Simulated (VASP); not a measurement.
Set up this calculation in VASP 6.6.1, as the native input.

* Task: relaxation of cell and atoms
* Functional: LDA
* Potentials or basis: VASP PAW LDA potentials, release 64 (Zr_sv, Ni)
* Cutoff: 600 eV
* k mesh: 12 × 12 × 10
* Occupations: methfessel-paxton, width 0.1 eV
* Spin: no spin polarisation
* Further INCAR settings: ALGO = Normal; EDIFF = 1e-07; IBRION = 2; EDIFFG = -0.005; NSW = 90; ISIF = 3

The structure of ZrNi lies in POSCAR:

```
ZrNi                                    
1.0
    1.6200166543     -4.8926892816      0.0000000000
    1.6200166543      4.8926892816     -0.0000000000
    0.0000000000      0.0000000000      3.9679108419
  Zr              Ni            
     2     2
Direct
     0.6387107174130934    0.3612892825869067    0.2500000000000000
     0.3612892825869067    0.6387107174130934    0.7500000000000000
     0.9170125532400456    0.0829874467599543    0.2500000000000000
     0.0829874467599543    0.9170125532400456    0.7500000000000000
```

One way to write it, as run:

INCAR

```
SYSTEM = ZrNi
PREC = Accurate ; ENCUT = 600
EDIFF = 1E-7 ; ISMEAR = 1
SIGMA = 0.1 ; LREAL = .FALSE.
LASPH = .TRUE. ; NELM = 80
ALGO = Normal ; ISIF = 3
LWAVE = .FALSE. ; LCHARG = .FALSE.
GGA = CA ; IBRION = 2
NSW = 90 ; EDIFFG = -0.005
KPAR = 2
```

KPOINTS

```
Automatic mesh
0
G
  12 12 10
  0 0 0
```

Potentials or basis: VASP PAW LDA potentials, release 64 (Zr_sv, Ni).

The run is started by

```sh
$ cat potpaw_LDA.64/Zr_sv/POTCAR potpaw_LDA.64/Ni/POTCAR > POTCAR
$ mpirun -np 2 vasp_std > vasp.out
```

It gave:

```yaml
Energy_gained_by_relaxing: 0.0 meV/atom
Ionic_steps: 5
Pressure_after_relaxing: 0.0 GPa
Largest_force_after_relaxing: 0.004 eV/Å
Band_gap_on_the_k_mesh: none (metal or under the smearing width)
```

Wall time 8.7 min on 2 MPI ranks on AMD EPYC 9R45 (Zen 5) (shared host), peak memory 0.53 GiB a rank.
